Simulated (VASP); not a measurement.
# Lattice of CuAu3 across functionals and dispersion corrections, part 2 of 3

How close do the usual functionals, with and without dispersion, come to the cell of CuAu3? The start is a cell from a database of measured crystal structures.

VASP 6.6.1, plane waves and PAW; the level of theory is named at each step.

Still holding for the runs below: The k-mesh is coarse for a metal.

So far. Step 2 (Relaxation with PBEsol): It ends with forces that vanish by symmetry and a pressure of 0.00 GPa. The volume lies -0.4 % from that of the database's start, which holds the thermal and zero-point expansion of its experiment. The conventional cell has a = 3.975 Å.

### Step 3. Relaxation with LDA

This step: LDA; plane waves and PAW (Cu, Au) (VASP 6.6.1).

LDA, the lowest rung, knows the local density alone.

The input, INCAR:

```
SYSTEM = CuAu3
PREC = Accurate
ENCUT = 520
EDIFF = 1E-06
NELM = 100
ISMEAR = -1
SIGMA = 0.05
LREAL = .FALSE.
ALGO = Normal
GGA = CA
NBANDS = 28
LASPH = .TRUE.
LORBIT = 11
LWAVE = .FALSE.
LCHARG = .FALSE.
KPAR = 2
IBRION = 2
NSW = 60
ISIF = 3
EDIFFG = -0.01
```

The input, POSCAR:

```
CuAu3
1.0
    3.9800000000      0.0000000000      0.0000000000
    0.0000000000      3.9800000000      0.0000000000
    0.0000000000      0.0000000000      3.9800000000
Cu Au
1 3
Direct
    0.0000000000      0.0000000000      0.0000000000
    0.0000000000      0.5000000000      0.5000000000
    0.5000000000      0.0000000000      0.5000000000
    0.5000000000      0.5000000000      0.0000000000
```

The input, KPOINTS:

```
Automatic mesh
0
Gamma
5 5 5
0 0 0
```

PAW data sets: Cu and Au (PBE family, release 64).

Command:

```
mpirun -np 2 vasp_std
```

Output:

```text
[banner, memory and clock lines left out]
running    2 mpi-ranks, on    1 nodes
 distrk:  each k-point on    1 cores,    2 groups
 distr:  one band on    1 cores,    1 groups

 POSCAR found type information on POSCAR CuAu
 POSCAR found :  2 types and       4 ions
 [... a notice as in an earlier step ...]

 LDA part: xc-table for (Slater(with rela. corr.)+CA(PZ))
 , standard interpolation
 POSCAR, INCAR and KPOINTS ok, starting setup
 FFT: planning ... GRIDC
 FFT: planning ... GRID_SOFT
 FFT: planning ... GRID
 WAVECAR not read
 entering main loop
       N       E                     dE             d eps       ncg     rms          rms(c)
DAV:   1     0.369735086012E+03    0.36974E+03   -0.21805E+04   576   0.195E+03
DAV:   2     0.795448049654E+01   -0.36178E+03   -0.34261E+03   596   0.416E+02
DAV:   3    -0.197229129896E+02   -0.27677E+02   -0.26399E+02   640   0.115E+02
DAV:   4    -0.203650523155E+02   -0.64214E+00   -0.64031E+00   624   0.165E+01
DAV:   5    -0.203818547646E+02   -0.16802E-01   -0.16799E-01   720   0.277E+00    0.188E+01
DAV:   6    -0.184872422850E+02    0.18946E+01   -0.10771E+01   764   0.588E+01    0.924E+00
DAV:   7    -0.185885915245E+02   -0.10135E+00   -0.45804E+00   664   0.902E+01    0.117E+01
DAV:   8    -0.181356663018E+02    0.45293E+00   -0.65164E+00   756   0.309E+01    0.436E+00
DAV:   9    -0.181278932282E+02    0.77731E-02   -0.30149E-01   696   0.153E+01    0.935E-01
DAV:  10    -0.181140642303E+02    0.13829E-01   -0.95096E-02   652   0.746E+00    0.155E-01
DAV:  11    -0.181141501173E+02   -0.85887E-04   -0.27018E-03   832   0.557E-01    0.733E-02
DAV:  12    -0.181140901860E+02    0.59931E-04   -0.18115E-04   768   0.365E-01    0.217E-02
DAV:  13    -0.181140868258E+02    0.33602E-05   -0.36446E-05   836   0.129E-01    0.270E-03
DAV:  14    -0.181140867917E+02    0.34062E-07   -0.86084E-07   340   0.167E-02
   1 F= -.18114087E+02 E0= -.18098800E+02  d E =-.181141E+02
 curvature:   0.00 expect dE= 0.000E+00 dE for cont linesearch  0.000E+00
 trial: gam= 0.00000 g(F)=  0.000E+00 g(S)=  0.114E+00 ort = 0.000E+00 (trialstep = 0.100E+01)
 search vector abs. value=  0.114E+00
 bond charge predicted
       N       E                     dE             d eps       ncg     rms          rms(c)
DAV:   1    -0.207023191014E+02   -0.25882E+01   -0.43124E+01   684   0.814E+01    0.128E+01
DAV:   2    -0.194036424564E+02    0.12987E+01   -0.24281E+01   728   0.103E+02    0.662E+00
DAV:   3    -0.180780963201E+02    0.13255E+01   -0.57018E+00   660   0.118E+02    0.316E+00
DAV:   4    -0.180980986316E+02   -0.20002E-01   -0.65091E-01   716   0.667E+00    0.208E+00
DAV:   5    -0.180989401670E+02   -0.84154E-03   -0.23595E-01   808   0.127E+01    0.855E-01
DAV:   6    -0.180848771305E+02    0.14063E-01   -0.11332E-01   720   0.109E+01    0.246E-01
DAV:   7    -0.180840637429E+02    0.81339E-03   -0.10130E-02   712   0.275E+00    0.676E-02
DAV:   8    -0.180840470655E+02    0.16677E-04   -0.52414E-04   852   0.449E-01    0.221E-02
DAV:   9    -0.180840446095E+02    0.24560E-05   -0.27658E-05   836   0.106E-01    0.801E-03
DAV:  10    -0.180840443422E+02    0.26732E-06   -0.50759E-06   508   0.609E-02
   2 F= -.18084044E+02 E0= -.18071394E+02  d E =0.300424E-01
[...]
3 F= -.18138191E+02 E0= -.18123291E+02  d E =-.241038E-01
 curvature:  -0.19 expect dE=-0.339E-04 dE for cont linesearch -0.339E-04
 ZBRENT: interpolating
 opt :   0.4204  next Energy=   -18.138223 (dE=-0.241E-01)
 bond charge predicted
       N       E                     dE             d eps       ncg     rms          rms(c)
DAV:   1    -0.181387134167E+02   -0.52294E-03   -0.87150E-03   708   0.117E+00    0.157E-01
DAV:   2    -0.181382902923E+02    0.42312E-03   -0.28281E-03   704   0.111E+00    0.632E-02
DAV:   3    -0.181382372065E+02    0.53086E-04   -0.12746E-03   676   0.103E+00    0.792E-02
DAV:   4    -0.181381931614E+02    0.44045E-04   -0.15893E-04   716   0.355E-01    0.359E-02
DAV:   5    -0.181381896513E+02    0.35101E-05   -0.21534E-05   780   0.112E-01    0.509E-03
DAV:   6    -0.181381892924E+02    0.35885E-06   -0.20082E-06   300   0.414E-02
   4 F= -.18138189E+02 E0= -.18123322E+02  d E =-.241025E-01
 curvature:  -0.18 expect dE=-0.213E-05 dE for cont linesearch -0.213E-05
 trial: gam= 0.00000 g(F)=  0.241E-65 g(S)=  0.118E-04 ort =-0.116E-02 (trialstep = 0.884E+00)
 search vector abs. value=  0.118E-04
 reached required accuracy - stopping structural energy minimisation
```

Elapsed: 35 s, on 2 MPI ranks of Intel Xeon Platinum 8488C (Sapphire Rapids), shared host; peak memory 0.3 GiB; 60 s of CPU time.

From OUTCAR (step 3):

```text
The static configuration has the point symmetry O_h .

 Found     10 irreducible k-points:

   NELECT =      44.0000    total number of electrons

 E-fermi :   9.3275

 k-point     1 :       0.0000    0.0000    0.0000
  band No.  band energies     occupation
    ...
     17       7.7942      2.00000
     18       7.7942      2.00000
     19       7.8479      2.00000
     20       7.8479      2.00000
     21       7.8479      2.00000
     22      10.2266      0.00000
     23      10.2266      0.00000
     24      10.2266      0.00000
     25      15.4867      0.00000
     26      15.4867      0.00000
    ...

 k-point     2 :       0.2000    0.0000    0.0000
  band No.  band energies     occupation
    ...
     18       7.5484      2.00000
     19       7.5484      2.00000
     20       7.7950      2.00000
     21       7.8483      2.00000
     22       8.0882      2.00000
     23      11.7635      0.00000
     24      11.7635      0.00000
     25      15.3586      0.00000
     26      15.3945      0.00000
     27      18.6187      0.00000
    ...

  Total        0.0180847      0.0180847      0.0180847      0.0000000      0.0000000      0.0000000
  in kB        0.4722462      0.4722462      0.4722462      0.0000000      0.0000000      0.0000000
  external PRESSURE =       0.4722462 kB  Pullay stress =       0.0000000 kB

  energy-cutoff  :      520.00
  volume of cell :       61.36
      direct lattice vectors                 reciprocal lattice vectors
     3.944127233  0.000000000  0.000000000     0.253541517  0.000000000 -0.000000000
    -0.000000000  3.944127233 -0.000000000    -0.000000000  0.253541517  0.000000000
     0.000000000 -0.000000000  3.944127233    -0.000000000  0.000000000  0.253541517

 POSITION                                       TOTAL-FORCE (eV/Angst)
 -----------------------------------------------------------------------------------
      0.00000      0.00000      0.00000         0.000000      0.000000      0.000000
     -0.00000      1.97206      1.97206        -0.000000      0.000000      0.000000
      1.97206      0.00000      1.97206         0.000000     -0.000000      0.000000
      1.97206      1.97206      0.00000         0.000000      0.000000      0.000000
 -----------------------------------------------------------------------------------
    total drift:                                0.000000      0.000000     -0.000000

  FREE ENERGIE OF THE ION-ELECTRON SYSTEM (eV)
  ---------------------------------------------------
  free  energy   TOTEN  =       -18.1381892924 eV

  energy  without entropy=      -18.1084549569  energy(sigma->0) =      -18.12332212

 total charge
# of ion       s       p       d       tot
------------------------------------------
    1        0.366   0.296   9.265   9.928
    2        0.580   0.429   8.718   9.727
    3        0.580   0.429   8.718   9.727
    4        0.580   0.429   8.718   9.727
--------------------------------------------------
tot          2.107   1.582  35.420  39.110

[... 8 parts as in an earlier step ...]

[... 5 further parts left out ...]
```

CONTCAR:

```
CuAu3
   1.00000000000000
     3.9441272332271686    0.0000000000000000    0.0000000000000000
    -0.0000000000000000    3.9441272332271686   -0.0000000000000000
     0.0000000000000000   -0.0000000000000000    3.9441272332271686
  Cu              Au
     1     3
Direct
     0.0000000000000000    0.0000000000000000    0.0000000000000000
     0.0000000000000000    0.5000000000000000    0.5000000000000000
     0.5000000000000000    0.0000000000000000    0.5000000000000000
     0.5000000000000000    0.5000000000000000    0.0000000000000000
```

The PAW data sets were made with PBE, though LDA sets exist; this is a small mismatch.

The steps of the relaxation:

```tsv
step	energy less that of the first step (eV)	largest force (eV/Å)	pressure (GPa)	volume (Å³)
1	0.0000	0.0000	-4.52	63.04
2	0.0300	0.0000	7.75	59.08
3	-0.0241	0.0000	-0.18	61.41
4	-0.0241	0.0000	0.05	61.36
```

```tsv
conventional cell, symmetrised	before	after	change
a (Å)	3.980	3.944	-0.9 %
b (Å)	3.980	3.944	-0.9 %
c (Å)	3.980	3.944	-0.9 %
volume (Å³/atom)	15.76	15.34	-2.7 %
```

Final coordinates:

```xyz
4
Lattice="3.9441 0.0000 0.0000 0.0000 3.9441 0.0000 0.0000 0.0000 3.9441" Properties=species:S:1:pos:R:3 pbc="T T T"
Cu    0.0000    0.0000    0.0000
Au    0.0000    1.9721    1.9721
Au    1.9721    0.0000    1.9721
Au    1.9721    1.9721    0.0000
```

Numbers from this step:

| Item | Value |
| --- | --- |
| free energy (TOTEN) | -18.14 eV |
| energy at zero smearing | -18.12 eV |
| Fermi energy | 9.328 eV |
| pressure | 0.04722 GPa |
| SCF cycles over all ionic steps | 40 |

It ends at 15.34 Å³/atom, -2.7 % from the start, with 0.05 GPa left. The conventional cell has a = 3.944 Å.

### Step 4. Relaxation with PBE

This step: PBE; plane waves and PAW (Cu, Au) (VASP 6.6.1).

PBE, the usual starting point, adds the gradient of the density.

Changes to INCAR since step 3:

```diff
@@ -9,3 +9,3 @@
 ALGO = Normal
-GGA = CA
+GGA = PE
 NBANDS = 28
```

POSCAR is that of step 3.

KPOINTS is that of step 3.

Command:

```
mpirun -np 2 vasp_std
```

Output:

```text
[banner, memory and clock lines left out]
running    2 mpi-ranks, on    1 nodes
[...]
LDA part: xc-table for (Slater+PW92), standard interpolation
 POSCAR, INCAR and KPOINTS ok, starting setup
[...]
entering main loop
       N       E                     dE             d eps       ncg     rms          rms(c)
DAV:   1     0.375289816588E+03    0.37529E+03   -0.21882E+04   576   0.196E+03
DAV:   2     0.129626239009E+02   -0.36233E+03   -0.34290E+03   592   0.417E+02
DAV:   3    -0.141418639695E+02   -0.27104E+02   -0.25949E+02   640   0.114E+02
DAV:   4    -0.147459012969E+02   -0.60404E+00   -0.60223E+00   636   0.161E+01
[...]
DAV:  12    -0.132995379408E+02    0.62143E-04   -0.23801E-04   780   0.410E-01    0.118E-02
DAV:  13    -0.132995378977E+02    0.43131E-07   -0.23958E-05   788   0.731E-02    0.284E-03
DAV:  14    -0.132995377347E+02    0.16296E-06   -0.10414E-06   400   0.189E-02
   1 F= -.13299538E+02 E0= -.13284279E+02  d E =-.132995E+02
[... from here on, the cycles between the ionic steps are left out ...]
   2 F= -.13293442E+02 E0= -.13283924E+02  d E =0.609568E-02
   3 F= -.13383242E+02 E0= -.13369606E+02  d E =-.837039E-01
   4 F= -.13383253E+02 E0= -.13369562E+02  d E =-.837153E-01
[...]
reached required accuracy - stopping structural energy minimisation
```

It took 54 s on 2 MPI ranks; peak memory 0.34 GiB.

From OUTCAR (step 4):

```text
  Total        0.0322110      0.0322110      0.0322110     -0.0000000     -0.0000000      0.0000000
  in kB        0.7758354      0.7758354      0.7758354     -0.0000000     -0.0000000      0.0000000
  external PRESSURE =       0.7758354 kB  Pullay stress =       0.0000000 kB

 POSITION                                       TOTAL-FORCE (eV/Angst)
 -----------------------------------------------------------------------------------
      0.00000      0.00000      0.00000         0.000000      0.000000      0.000000
      0.00000      2.02590      2.02590        -0.000000      0.000000      0.000000
      2.02590      0.00000      2.02590         0.000000      0.000000      0.000000
      2.02590      2.02590      0.00000         0.000000      0.000000      0.000000
 -----------------------------------------------------------------------------------
    total drift:                                0.000000      0.000000     -0.000000

  FREE ENERGIE OF THE ION-ELECTRON SYSTEM (eV)
  ---------------------------------------------------
  free  energy   TOTEN  =       -13.3832530772 eV

  energy  without entropy=      -13.3558718080  energy(sigma->0) =      -13.36956244

[... 2 parts as in an earlier step ...]

[... 2 further parts left out ...]
[key lines of the parts left out:]
E-fermi :   8.3754
```

Step by step:

```tsv
step	energy less that of the first step (eV)	largest force (eV/Å)	pressure (GPa)	volume (Å³)
1	0.0000	0.0000	8.15	63.04
2	0.0061	0.0000	-6.65	70.65
3	-0.0837	0.0000	-0.15	66.59
4	-0.0837	0.0000	0.08	66.52
```

```tsv
conventional cell, symmetrised	before	after	change
a (Å)	3.980	4.052	+1.8 %
b (Å)	3.980	4.052	+1.8 %
c (Å)	3.980	4.052	+1.8 %
volume (Å³/atom)	15.76	16.63	+5.5 %
```

Final coordinates:

```cif
data_structure
_symmetry_space_group_name_H-M 'P 1'
_symmetry_Int_Tables_number 1
_cell_length_a 4.0518
_cell_length_b 4.0518
_cell_length_c 4.0518
_cell_angle_alpha 90.000
_cell_angle_beta 90.000
_cell_angle_gamma 90.000
_cell_volume 66.52
loop_
_atom_site_label
_atom_site_type_symbol
_atom_site_fract_x
_atom_site_fract_y
_atom_site_fract_z
_atom_site_occupancy
Cu1 Cu 0.00000 0.00000 0.00000 1
Au2 Au 0.00000 0.50000 0.50000 1
Au3 Au 0.50000 0.00000 0.50000 1
Au4 Au 0.50000 0.50000 0.00000 1
```

It ends at 16.63 Å³/atom, +5.5 % from the start, with 0.08 GPa left. The conventional cell has a = 4.052 Å.

### Step 5. Relaxation with r2SCAN

This step: r2SCAN; plane waves and PAW (Cu, Au) (VASP 6.6.1).

r2SCAN adds the kinetic-energy density, costs more than a GGA and is run with LASPH.

Changes to INCAR since step 4:

```diff
@@ -9,5 +9,5 @@
 ALGO = Normal
-GGA = PE
+METAGGA = R2SCAN
+LASPH = .TRUE.
 NBANDS = 28
-LASPH = .TRUE.
 LORBIT = 11
```

POSCAR is that of step 4.

KPOINTS is that of step 4.

Command:

```
mpirun -np 2 vasp_std
```

Output:

```text
[banner, memory and clock lines left out]
running    2 mpi-ranks, on    1 nodes
[...]
[... a notice as in an earlier step ...]

 LDA part: xc-table for (None), standard interpolation
 POSCAR, INCAR and KPOINTS ok, starting setup
[...]
entering main loop
       N       E                     dE             d eps       ncg     rms          rms(c)
DAV:   1     0.224613096199E+03    0.22461E+03   -0.22433E+04   576   0.201E+03
DAV:   2    -0.147436393114E+03   -0.37205E+03   -0.35218E+03   592   0.428E+02
DAV:   3    -0.176067813149E+03   -0.28631E+02   -0.27289E+02   628   0.118E+02
DAV:   4    -0.176767780346E+03   -0.69997E+00   -0.69785E+00   620   0.174E+01
[...]
DAV:  13    -0.162565719813E+03    0.10127E-04   -0.82437E-05   616   0.804E-02    0.640E-03
DAV:  14    -0.162565720911E+03   -0.10982E-05   -0.22321E-06   464   0.281E-02    0.304E-03
DAV:  15    -0.162565721185E+03   -0.27398E-06   -0.60347E-07   328   0.181E-02
   1 F= -.16256572E+03 E0= -.16255137E+03  d E =-.162566E+03
[...]
2 F= -.16255651E+03 E0= -.16254649E+03  d E =0.921582E-02
 trial-energy change:    0.009216  1 .order    0.005477   -0.125544    0.136499
 step:   0.4578(harm=  0.4791)  dis= 0.00000  next Energy=  -162.594102 (dE=-0.284E-01)
[...]
N       E                     dE             d eps       ncg     rms          rms(c)
DAV:   1    -0.163420172654E+03   -0.86367E+00   -0.13470E+01   660   0.450E+01    0.642E+00
DAV:   2    -0.162795674365E+03    0.62450E+00   -0.54468E+00   712   0.451E+01    0.275E+00
DAV:   3    -0.162632274529E+03    0.16340E+00   -0.16226E+00   676   0.515E+01    0.271E+00
DAV:   4    -0.162595148732E+03    0.37126E-01   -0.27648E-01   792   0.983E+00    0.126E+00
DAV:   5    -0.162594855402E+03    0.29333E-03   -0.16440E-02   604   0.128E+00    0.304E-01
DAV:   6    -0.162593507939E+03    0.13475E-02   -0.63667E-03   728   0.168E+00    0.259E-02
DAV:   7    -0.162593561529E+03   -0.53590E-04   -0.23889E-04   820   0.168E-01    0.128E-02
DAV:   8    -0.162593553850E+03    0.76796E-05   -0.14569E-05   668   0.804E-02    0.757E-03
DAV:   9    -0.162593553221E+03    0.62843E-06   -0.55230E-06   432   0.612E-02
   3 F= -.16259355E+03 E0= -.16258066E+03  d E =-.278320E-01
[...]
reached required accuracy - stopping structural energy minimisation
```

Run time: 2.3 min. Hardware: 2 MPI ranks; peak memory 0.34 GiB.

(Part 2 of 3 ends here.)

[Lines on the potential files, build, host, timing and source positions are cut from VASP's logs without a mark.]

[Logs are printed without paths, hosts, clocks, repeated set-up lines and the standing remarks that a program may print on its own settings, such as how far it seeks lower states.]

[Hosts, paths, dates, database ids (printed as entryN), source tags and the programs' standing remarks are cut or masked in the printed files.]

[A measured line is paired with the nearest computed mode of its activity, which favours agreement.]

[In band tables of VASP the shares of atoms and orbitals are scaled to a sum of 1 inside the atoms' spheres.]
